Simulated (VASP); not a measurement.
# ScIr (Pm-3m) in VASP: notebook

Runs on ScIr. Level: r2SCAN. Tasks: single point, relaxation of cell and atoms, relaxation of the atoms.

Program: VASP 6.6.1. These are calculated values, not measurements. Logs are shortened: lines on timing, memory, paths and dates and some standing lists are left out, and cuts for length are marked.

### Step 1. The cell of the first run

The structure is cubic, space group Pm-3m (No. 221). Conventional cell: a = 3.235 Å, b = 3.235 Å, c = 3.235 Å, α = 90.00°, β = 90.00°, γ = 90.00°. Within 3.7 Å of Sc (site symmetry m-3m) lie 8 Ir at 2.80 Å and 6 Sc at 3.23 Å. Ir (site symmetry m-3m) has 8 Sc at 2.80 Å and 6 Ir at 3.23 Å within 3.7 Å.

### Step 2. Single point, r2SCAN

POSCAR

```
ScIr
1.0
    3.2348722400      0.0000000000      0.0000000000
    0.0000000000      3.2348722400      0.0000000000
    0.0000000000      0.0000000000      3.2348722400
Sc Ir
1 1
Direct
    0.5000000000      0.5000000000      0.5000000000
    0.0000000000      0.0000000000      0.0000000000
```

INCAR.step1

```
ALGO = Normal ; EDIFF = 1E-4
ENCUT = 520 ; GGA = PE
ISMEAR = -1 ; LASPH = True
LCHARG = False ; LREAL = False
LWAVE = True ; NBANDS = 17
NELM = 80 ; PREC = Accurate
SIGMA = 0.1
```

INCAR.step2

```
ALGO = Normal ; EDIFF = 1E-7
ENCUT = 520 ; ISIF = 2
ISMEAR = -1 ; ISTART = 1
LASPH = True ; LCHARG = False
LMIXTAU = True ; LREAL = False
LWAVE = False ; METAGGA = R2SCAN
NBANDS = 17 ; NELM = 80
PREC = Accurate ; SIGMA = 0.1
```

KPOINTS

```
k-points
0
Gamma
  10 10 10
```

Potentials or basis: VASP PAW PBE potentials, release 64 (Sc_sv, Ir).

Run with:

```sh
> cat potpaw_PBE.64/Sc_sv/POTCAR potpaw_PBE.64/Ir/POTCAR > POTCAR
> cp INCAR.step1 INCAR
> mpirun -np 1 vasp_std > vasp.out
> cp INCAR.step2 INCAR
> mpirun -np 1 vasp_std > vasp.out
```

OUTCAR:

```text
EDIFF = 1E-7
   ENCUT = 520
   ISIF = 2
   ISMEAR = -1
   ISTART = 1
   LASPH = True
   LREAL = False
   METAGGA = R2SCAN
   NELM = 80
   PREC = Accurate

 ion  position               nearest neighbor table
   1  0.500  0.500  0.500-   2 2.80   2 2.80   2 2.80   2 2.80   2 2.80   2 2.80   2 2.80   2 2.80

   2  0.000  0.000  0.000-   1 2.80   1 2.80   1 2.80   1 2.80   1 2.80   1 2.80   1 2.80   1 2.80

  LATTYP: Found a simple cubic cell.
 ALAT       =     3.2348722400

  Lattice vectors:

 A1 = (   3.2348722400,   0.0000000000,   0.0000000000)
 A2 = (   0.0000000000,   3.2348722400,   0.0000000000)
 A3 = (   0.0000000000,   0.0000000000,   3.2348722400)

Analysis of symmetry for initial positions (statically):
=====================================================================
 Subroutine PRICEL returns:
 Original cell was already a primitive cell.

 Routine SETGRP: Setting up the symmetry group for a
 simple cubic supercell.

 Subroutine GETGRP returns: Found 48 space group operations
 (whereof 48 operations were pure point group operations)
 out of a pool of 48 trial point group operations.

The static configuration has the point symmetry O_h .

Analysis of symmetry for dynamics (positions and initial velocities):
=====================================================================
 Subroutine PRICEL returns:
 Original cell was already a primitive cell.

 Routine SETGRP: Setting up the symmetry group for a
 simple cubic supercell.

 Subroutine GETGRP returns: Found 48 space group operations
 (whereof 48 operations were pure point group operations)
 out of a pool of 48 trial point group operations.

The dynamic configuration has the point symmetry O_h .

 Subroutine INISYM returns: Found 48 space group operations
 (whereof 48 operations are pure point group operations),
 and found     1 'primitive' translations

----------------------------------------------------------------------------------------

                                     Primitive cell

  volume of cell :      33.8510

  direct lattice vectors                    reciprocal lattice vectors
     3.234872240  0.000000000  0.000000000     0.309131219  0.000000000  0.000000000
     0.000000000  3.234872240  0.000000000     0.000000000  0.309131219  0.000000000
     0.000000000  0.000000000  3.234872240     0.000000000  0.000000000  0.309131219

  length of vectors
     3.234872240  3.234872240  3.234872240     0.309131219  0.309131219  0.309131219

  position of ions in fractional coordinates (direct lattice)
     0.500000000  0.500000000  0.500000000
     0.000000000  0.000000000  0.000000000

  ion indices of the primitive-cell ions
   primitive index   ion index
                 1           1
                 2           2

----------------------------------------------------------------------------------------

 KPOINTS: k-points

Automatic generation of k-mesh.
 Grid dimensions read from file:
 generate k-points for:   10   10   10

 Generating k-lattice:

  Cartesian coordinates                     Fractional coordinates (reciprocal lattice)
     0.030913122  0.000000000  0.000000000     0.100000000  0.000000000  0.000000000
     0.000000000  0.030913122  0.000000000     0.000000000  0.100000000  0.000000000
     0.000000000  0.000000000  0.030913122     0.000000000  0.000000000  0.100000000

  Length of vectors
     0.030913122  0.030913122  0.030913122

  Shift w.r.t. Gamma in fractional coordinates (k-lattice)
     0.000000000  0.000000000  0.000000000

 Subroutine IBZKPT returns following result:
 ===========================================

 Found     56 irreducible k-points:

 Following reciprocal coordinates:
            Coordinates               Weight
  0.000000  0.000000  0.000000      1.000000
  0.100000  0.000000  0.000000      6.000000
  0.200000  0.000000  0.000000      6.000000
  0.300000  0.000000  0.000000      6.000000
  0.400000  0.000000  0.000000      6.000000
  0.500000  0.000000  0.000000      3.000000
[... 16 lines left out ...]
  0.200000  0.100000  0.100000     24.000000
  0.300000  0.100000  0.100000     24.000000
 [... further k-points ...]
   k-points           NKPTS =     56   k-points in BZ     NKDIM =     56   number of bands    NBANDS=     17
   number of dos      NEDOS =    301   number of ions     NIONS =      2
   total plane-waves  NPLWV =  13824
   dimension x,y,z NGX =    24 NGY =   24 NGZ =   24
   dimension x,y,z NGXF=    48 NGYF=   48 NGZF=   48
   ions per type =               1   1
   NGX,Y,Z   is equivalent  to a cutoff of  12.33, 12.33, 12.33 a.u.
   NGXF,Y,Z  is equivalent  to a cutoff of  24.67, 24.67, 24.67 a.u.
 SYSTEM =  unknown system
   PREC   = accura    normal or accurate (medium, high low for compatibility)
   ISTART =      1    job   : 0-new  1-cont  2-samecut
   ICHARG =      0    charge: 1-file 2-atom 10-const
   ISPIN  =      1    spin polarized calculation?
   LNONCOLLINEAR =      F non collinear calculations
   LSORBIT =      F    spin-orbit coupling
   LASPH  =      T    aspherical Exc in radial PAW
   ENCUT  =  520.0 eV  38.22 Ry    6.18 a.u.   6.01  6.01  6.01*2*pi/ulx,y,z
   NELM   =     80;   NELMIN=  2; NELMDL=  0     # of ELM steps
   EDIFF  = 0.1E-06   stopping-criterion for ELM
   LREAL  =      F    real-space projection
   EDIFFG = 0.1E-05   stopping-criterion for IOM
   NSW    =      0    number of steps for IOM
   IBRION =     -1    ionic relax: 0-MD 1-quasi-New 2-CG
   NFREE  =      0    steps in history (QN), initial steepest desc. (CG)
   ISIF   =      2    stress and relaxation
   ISYM   =      2    0-nonsym 1-usesym 2-fastsym
   POTIM  = 0.5000    time-step for ionic-motion
   TEBEG  =    0.0;   TEEND  =   0.0 temperature during run
   PSTRESS=    0.0 pullay stress
   NELECT =      20.0000    total number of electrons
   NUPDOWN=      -1.0000    fix difference up-down
   EMIN   =  10.00;   EMAX   =-10.00  energy-range for DOS
   EFERMI =   0.00;   METHOD = LEGACY
   ISMEAR =    -1;   SIGMA  =   0.10  broadening in eV -4-tet -1-fermi 0-gaus
   EFERMI_NEDOS =   21; number of points for ismear=-14 and -15
   IALGO  =     38    algorithm
   IMIX   =      4    mixing-type and parameters
     AMIX     =   0.40;   BMIX     =  1.00
     AMIX_MAG =   1.60;   BMIX_MAG =  1.00
  volume/ion in A,a.u.               =      16.93       114.22
  Fermi-wavevector in a.u.,A,eV,Ry     =   1.373708  2.595931 25.675188  1.887073
  Thomas-Fermi vector in A             =   2.499200
   LORBIT       =      0    0 simple, 1 ext, 2 COOP (PROOUT), +10 PAW based schemes
   METAGGA = R2SCAN    functional components
   LHFCALC =     F    Hartree Fock is set to
   AEXX    =    0.0000 exact exchange contribution
   IVDW    =     0    specifies the selected vdW correction
   LEPSILON=     F    determine dielectric tensor
   LRPA    =     F    only Hartree local field effects (RPA)
 non-spin polarized calculation
  energy-cutoff  :      520.00
  volume of cell :       33.85
 maximum number of plane-waves:       934
   NGX = 13   NGY = 13   NGZ = 13

 number of electron      20.0000000 magnetization

 Free energy of the ion-electron system (eV)
  ---------------------------------------------------
  ext. energy  EPLUGINS =         0.00000000
  ---------------------------------------------------
  free energy    TOTEN  =       -66.00891196 eV

  energy without entropy =      -65.98222413  energy(sigma->0) =      -65.99556805

 E-fermi :   6.9940     XC(G=0): -13.1962

 val. band max:        6.9312385588   @ k =   0.5000   0.5000   0.2000
 cond. band min:       7.0652229535   @ k =   0.5000   0.4000   0.4000
 fundamental gap:      0.1339843947
 Fermi energy:         6.9939696031

 k-point     1 :       0.0000    0.0000    0.0000
  band No.  band energies     occupation
      1     -44.3762      2.00000
      2     -21.9406      2.00000
      3     -21.9406      2.00000
      4     -21.9406      2.00000
      5      -1.2640      2.00000
      6       2.0484      2.00000
[... 9 lines left out ...]
     16      15.4040      0.00000
     17      15.4040      0.00000

 k-point     2 :       0.1000    0.0000    0.0000
  band No.  band energies     occupation
      1     -44.3736      2.00000
      2     -21.9681      2.00000
      3     -21.9395      2.00000
      4     -21.9395      2.00000
      5      -1.0628      2.00000
      6       2.1287      2.00000
[... 9 lines left out ...]
     16      14.6667      0.00000
     17      16.0910      0.00000

 k-point     3 :       0.2000    0.0000    0.0000
  band No.  band energies     occupation
      1     -44.3668      2.00000
      2     -22.0393      2.00000
      3     -21.9365      2.00000
      4     -21.9365      2.00000
      5      -0.4923      2.00000
      6       2.3557      2.00000
[... 9 lines left out ...]
     16      13.2034      0.00000
     17      17.6332      0.00000

 k-point     4 :       0.3000    0.0000    0.0000
  band No.  band energies     occupation
      1     -44.3583      2.00000
      2     -22.1262      2.00000
      3     -21.9329      2.00000
      4     -21.9329      2.00000
      5       0.3317      2.00000
      6       2.6795      2.00000
[... 9 lines left out ...]
     16      12.1633      0.00000
     17      19.5147      0.00000
[... 343 lines left out ...]
      1     -44.3686      2.00000
      2     -21.9723      2.00000
      3     -21.9610      2.00000
      4     -21.9610      2.00000
      5      -0.6748      2.00000
      6       2.3663      2.00000
[... 9 lines left out ...]
     16      15.7504      0.00000
     17      15.7507      0.00000

 k-point    23 :       0.2000    0.1000    0.1000
  band No.  band energies     occupation
      1     -44.3620      2.00000
      2     -22.0347      2.00000
      3     -21.9614      2.00000
      4     -21.9580      2.00000
      5      -0.1342      2.00000
      6       2.5661      2.00000
[... 9 lines left out ...]
     16      14.2168      0.00000
     17      16.8742      0.00000

 k-point    24 :       0.3000    0.1000    0.1000
  band No.  band energies     occupation
      1     -44.3540      2.00000
      2     -22.1182      2.00000
      3     -21.9546      2.00000
      4     -21.9543      2.00000
      5       0.6343      2.00000
      6       2.8489      2.00000
[... 9 lines left out ...]
     16      12.8282      0.00000
     17      18.1476      0.00000

 [... further k-points ...]
[... 5 lines left out ...]
  --------------------------------------------------------------------------------------
  -------------------------------------------------------------------------------------
  Total       -0.5617975     -0.5617975     -0.5617975     -0.0000000      0.0000000     -0.0000000
  in kB      -26.5900388    -26.5900388    -26.5900388     -0.0000000      0.0000000     -0.0000000
  external PRESSURE =     -26.5900388 kB  Pullay stress =       0.0000000 kB

 VOLUME and BASIS-vectors are now :
 -----------------------------------------------------------------------------
  energy-cutoff  :      520.00
  volume of cell :       33.85
      direct lattice vectors                 reciprocal lattice vectors
     3.234872240  0.000000000  0.000000000     0.309131219  0.000000000  0.000000000
     0.000000000  3.234872240  0.000000000     0.000000000  0.309131219  0.000000000
     0.000000000  0.000000000  3.234872240     0.000000000  0.000000000  0.309131219

 POSITION                                       TOTAL-FORCE (eV/Angst)
 -----------------------------------------------------------------------------------
      1.61744      1.61744      1.61744         0.000000      0.000000      0.000000
      0.00000      0.00000      0.00000         0.000000      0.000000      0.000000
 -----------------------------------------------------------------------------------
    total drift:                                0.000000      0.000000     -0.000000

  FREE ENERGIE OF THE ION-ELECTRON SYSTEM (eV)
  ---------------------------------------------------
  free  energy   TOTEN  =       -66.0089119637 eV

  energy  without entropy=      -65.9822241309  energy(sigma->0) =      -65.99556805
```

It took 68 s on 1 thread of Intel Xeon 6975P-C, shared host; peak memory 0.17 GiB.

What came out:

```
Free energy            : -66.0089 eV
Pressure               : -2.7 GPa
Band gap on the k mesh : zero (band 10 reaches 7.41 eV, above the bottom of band 11 at 6.84 eV)
```

Levels at points of the mesh, in eV from the Fermi level:
```tsv
k point	band 8	band 9	band 10	band 11	band 12	band 13
(0.00, 0.00, 0.00)	-1.94	-1.94	-1.94	2.51	2.51	4.47
(0.50, 0.00, 0.00)	-2.43	-2.43	-1.39	0.45	0.46	1.84
(0.50, 0.50, 0.00)	-3.30	-0.21	0.39	0.73	0.73	3.00
(0.50, 0.50, 0.50)	-1.06	-1.06	-1.06	-0.13	-0.13	4.51
```

Caveat: the PAW data sets were made with another functional, which shifts forces and pressure a little; spin-orbit coupling is left out, which moves the levels of the heavy elements.

(Part 1 of 2 ends here.)
